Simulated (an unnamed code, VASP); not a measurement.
# NaH in two plane-wave programs, part 2 of 2

Wanted: the spread between two codes on one cell, functional and k mesh. The cell is taken from a series of runs on this material, whose earlier steps may have relaxed, scaled, displaced or heated it; both programs get it as it stands.

VASP 6.6.1 and the unnamed code.

So far: The starting structure; VASP: dielectric response, PBE.

### Step 3. The unnamed code: dielectric response, PBE

Level of this step: the unnamed code beside VASP: Kohn-Sham DFT, plane waves, PBE (unnamed code).

The unnamed code runs on its default PAW (the set named soft_2) files.

The same cell, functional and mesh now go to the unnamed code, which takes its cutoff from its data sets.

input.yaml reads:

```yaml
crystal:
  lattice:
    - [0.0, 2.3864216652, 2.3864216652]
    - [2.3864216652, 0.0, 2.3864216652]
    - [2.3864216652, 2.3864216652, 0.0]
  atoms:
    - { symbol: Na, position: [0.0, 0.0, 0.0] }
    - { symbol: H, position: [0.5, 0.5, 0.5] }
kpoints:
  mp_grid: { grid: [8, 8, 8] }
hamiltonian:
  xc: pbe
scf:
  occupations: { method: fixed }
dielectric: {}
```

Command:

```console
> dft run input.yaml --threads 1 --pin off --max-ram 1382MiB --backend cpu --events-out ev --progress --plain --runs-dir out
```

Numbers of over 12 decimals in the logs are rounded to 6 here.

The program printed:

```text
Engine: dft, aarch64-unknown-linux-gnu
Pseudopotentials: kind: paw
Pseudopotential: Na, paw, valence charge 9, recommended cutoff 420 eV (normal), Na.paw
Pseudopotential: H, paw, valence charge 1, recommended cutoff 420 eV (normal), H.paw
Functional definition: PBE
  parameter kappa = 0.804
  parameter beta = 0.066725
  exchange = pbe_x(kappa = kappa, mu = beta*pi^2/3)
  correlation = pbe_c(beta = beta)
Crystal: 2 atoms, lattice volume = 27.181 Å³
Basis set: ecut = 420 eV, 531 PW (Γ), exchange–correlation on 48×48×48 points (8 copies of the dense FFT grid, shifted against one another)
Bands: 9, of which v1, the nominal top of the filled ones, is band 5 counted from 1 (4 counted from 0)
Symmetry: 48 space group operations
k-points: 59 of 512 (irreducible under 8 space group operations, time reversal used)
Non-local potential: Na, projectors of the file, l = 0: 3, l = 1: 2, l = 2: 1
Non-local potential: H, projectors of the file, l = 0: 2, l = 1: 1
PAW form: soft (Blöchl's): semilocal exchange-correlation on the pseudo side does not see the compensation charge
PAW one-centre angular grid: Na, 110 points (default); XC on 64 Gauss nodes
PAW one-centre angular grid: H, 110 points (default); XC on 64 Gauss nodes
Initial density: superposition of atomic densities (neutral atoms: chi_scale 0, normalization atom), corrected by the library's trained network
Initial wavefunctions: pseudopotential atomic-orbital guess
Functional: x = pbe(κ = 0.804, μ = 0.219515), c = pbe(β = 0.066725)
SCF iter   1: F=—  HF=-1502.677855 eV  |F-HF|=—  |Δ(HF+E_count)|=         —  Δρ=5.61e-4  dr2=6.84e-5  ethr=1.77e-3  ⟨swp⟩=4.6  Hψ=3026  notcnv=0  defer=106
preconditioner: auto → none  [insulator: Δε(μ)=3.815 eV  Ē_g=11.356 eV  n_scr=8 (ndim 8)  ℏωp=10.1 eV  f_vac=0.000  ε∞_Penn≈1.8]
SCF iter   2: F=—  HF=-1502.677705 eV  |F-HF|=—  |Δ(HF+E_count)|=   1.50e-4  Δρ=3.68e-4  dr2=3.20e-5  ethr=6.84e-7  ⟨swp⟩=2.4  Hψ=1441  notcnv=0  defer=116
SCF iter   3: F=—  HF=-1502.677743 eV  |F-HF|=—  |Δ(HF+E_count)|=   3.79e-5  Δρ=3.40e-4  dr2=2.21e-5  ethr=3.20e-7  ⟨swp⟩=2.0  Hψ=887  notcnv=0  defer=116
SCF iter   4: F=—  HF=-1502.677733 eV  |F-HF|=—  |Δ(HF+E_count)|=   9.60e-6  Δρ=1.11e-4  dr2=2.32e-6  ethr=2.21e-7  ⟨swp⟩=2.1  Hψ=724  notcnv=0  defer=43
SCF iter   5: F=—  HF=-1502.677733 eV  |F-HF|=—  |Δ(HF+E_count)|=   6.73e-9  Δρ=1.78e-5  dr2=8.73e-8  ethr=2.32e-8  ⟨swp⟩=2.0  Hψ=602  notcnv=0
SCF iter   6: F=—  HF=-1502.677730 eV  |F-HF|=—  |Δ(HF+E_count)|=   2.84e-6  Δρ=1.76e-6  dr2=6.72e-10  ethr=8.73e-10  ⟨swp⟩=2.0  Hψ=590  notcnv=0
SCF iter   7: F=—  HF=-1502.677730 eV  |F-HF|=—  |Δ(HF+E_count)|=   1.05e-9  Δρ=1.35e-6  dr2=3.92e-10  ethr=1.00e-12  ⟨swp⟩=3.0  Hψ=1857  notcnv=0
SCF iter   8: F=-1502.677730 eV  HF=-1502.677730 eV  |F-HF|=5.91e-12  |Δ(HF+E_count)|=  1.54e-10  Δρ=2.18e-7  dr2=9.67e-12  ethr=1.00e-12  ⟨swp⟩=1.0  Hψ=1357  notcnv=0
SCF 1 converged in 8 iterations: F = -1502.677730 eV  dr2 = 9.67e-12
  greatest PAW one-centre occupation: 0.999 electrons in one spin orbital (limit 2), on the Na atom at site 0 (counted from 0), in its partial waves of l = 0
DFPT response loops at Γ: preconditioner auto → none (the input reference at scf.mixing.eps_inf says where Resta's filter doesn't serve); β = 0.50; Broyden in place of MSR1
SCF converged after 8 iterations
Free energy (F): -1502.677730 eV
Harris-Foulkes:  -1502.677730 eV  (|F-HF|=5.91e-12)
Internal energy: -1502.677730 eV  (E = F + TS)
E sigma→0 (E₀):  -1502.677730 eV
Fermi energy:    1.020628 eV
--- Per-component energies (eV) ---
  E_band       = -224.909383
  E_kinetic    = 134.417888
  E_local      = -1316.686028  (includes V_loc(G=0)·N_el)
  E_nonlocal   = 116.604073
  E_hartree    = 471.570437
  E_xc         = -48.301813
  E_vxc        = -62.130517  (∫ρ·V_xc dr)
  E_paw        = -263.559127  (= ΣΔE_a)
  E_vpaw       = -40.254780  (= ΣTr[D̂ρ^β])
  E_aug_tail   = -0.000905  (compensation charges beyond the density's cutoff)
  E_ewald      = -596.722254
  E_smearing   = -0.000000  (= −TS)
  E_closure    = -0.000000  (closes the sum)
  Σ components = -1502.677730   (vs F -1502.677730, Δ=0.00e0)
--- Band table (eV; the first three rows and the last of 59) ---
  k-point 0: bands = ["-49.1470", "-21.0216", "-21.0216", "-21.0216", "-2.6947", "11.7755", "16.8980", "16.8980", "16.8980"]
  k-point 1: bands = ["-49.1459", "-21.0374", "-21.0234", "-21.0234", "-2.4193", "10.8434", "14.2638", "16.0946", "16.0946"]
  k-point 2: bands = ["-49.1431", "-21.0752", "-21.0279", "-21.0279", "-1.6367", "8.4221", "12.8028", "15.2868", "15.2868"]
  k-point 58: bands = ["-49.1365", "-21.0866", "-21.0866", "-21.0598", "1.0206", "7.1451", "7.1451", "9.6190", "17.8344"]
--- Dielectric response (ions clamped): 1 representative field direction + reference, on 59 of 512 k-points (Σ response iterations 7) ---
  k mesh reduced under 8 symmetry operations, with k and −k counted as one. Each operation leaves every solved perturbation unchanged. A smaller set is not considered because the run solves the response to a homogeneous field
  ε∞ (high-frequency dielectric tensor):
        3.123471    -0.000000     0.000000
        0.000000     3.123471     0.000000
       -0.000000    -0.000000     3.123471
  Born effective charges Z* (e; rows j = field, columns β = displacement):
    site 0:
         0.96180   -0.00000   -0.00000
         0.00000    0.96180    0.00000
         0.00000    0.00000    0.96180
    site 1:
        -0.96180    0.00000    0.00000
        -0.00000   -0.96180   -0.00000
         0.00000   -0.00000   -0.96180
  Z* charge neutrality: 3.191e-6 e pre-enforcement
  k-mesh period / interband length: 27.0 Å / 1.33 Å = 20.27 at k = (0.0000, 0.0000, -0.5000), direct gap 4.702 eV — 14 or more, which is no proof of convergence
```

Elapsed: 3.6 s, on 1 thread of Arm Neoverse V1, shared host; peak memory 0.28 GiB.

### Step 4. Differences

Known differences besides the potentials themselves: fixed occupations in the unnamed code, narrow Gaussian smearing in VASP; the data sets hold 10 valence electrons in the unnamed code (on its default PAW (the set named soft_2) files) and 8 in VASP; the cutoff is 420 eV in the unnamed code and 400 eV in VASP. Total energies have different zeros and are not compared.

The two programs side by side:

| quantity | unnamed code | VASP | difference |
| --- | --- | --- | --- |
| ε∞ xx | 3.12 | 3.12 | -0.01 % |
| ε∞ yy | 3.12 | 3.12 | -0.01 % |
| ε∞ zz | 3.12 | 3.12 | -0.01 % |

### Step 5. Summary of results

| Item | Value |
| --- | --- |
| difference in ε∞ xx (dielectric response, PBE) | -0.0067 % |

The difference in ε∞ xx is -0.0067 % (dielectric response, PBE), within the 5 % picked in this series as the mark of a large difference. The data sets hold unlike numbers of valence electrons (10 in the unnamed code and 8 in VASP), so part of the differences may come from the potentials. How closely two codes agree says nothing of how well the functional describes the real material.

[Lines on the potential files, build, host, timing and source positions are cut from VASP's logs without a mark.]

[Logs are printed without paths, hosts, clocks, repeated set-up lines and the standing remarks that a program may print on its own settings, such as how far it seeks lower states.]

[Hosts, paths, dates, database ids (printed as entryN), source tags and the programs' standing remarks are cut or masked in the printed files.]

[VASP runs that did not converge can be left out without a line of their own.]
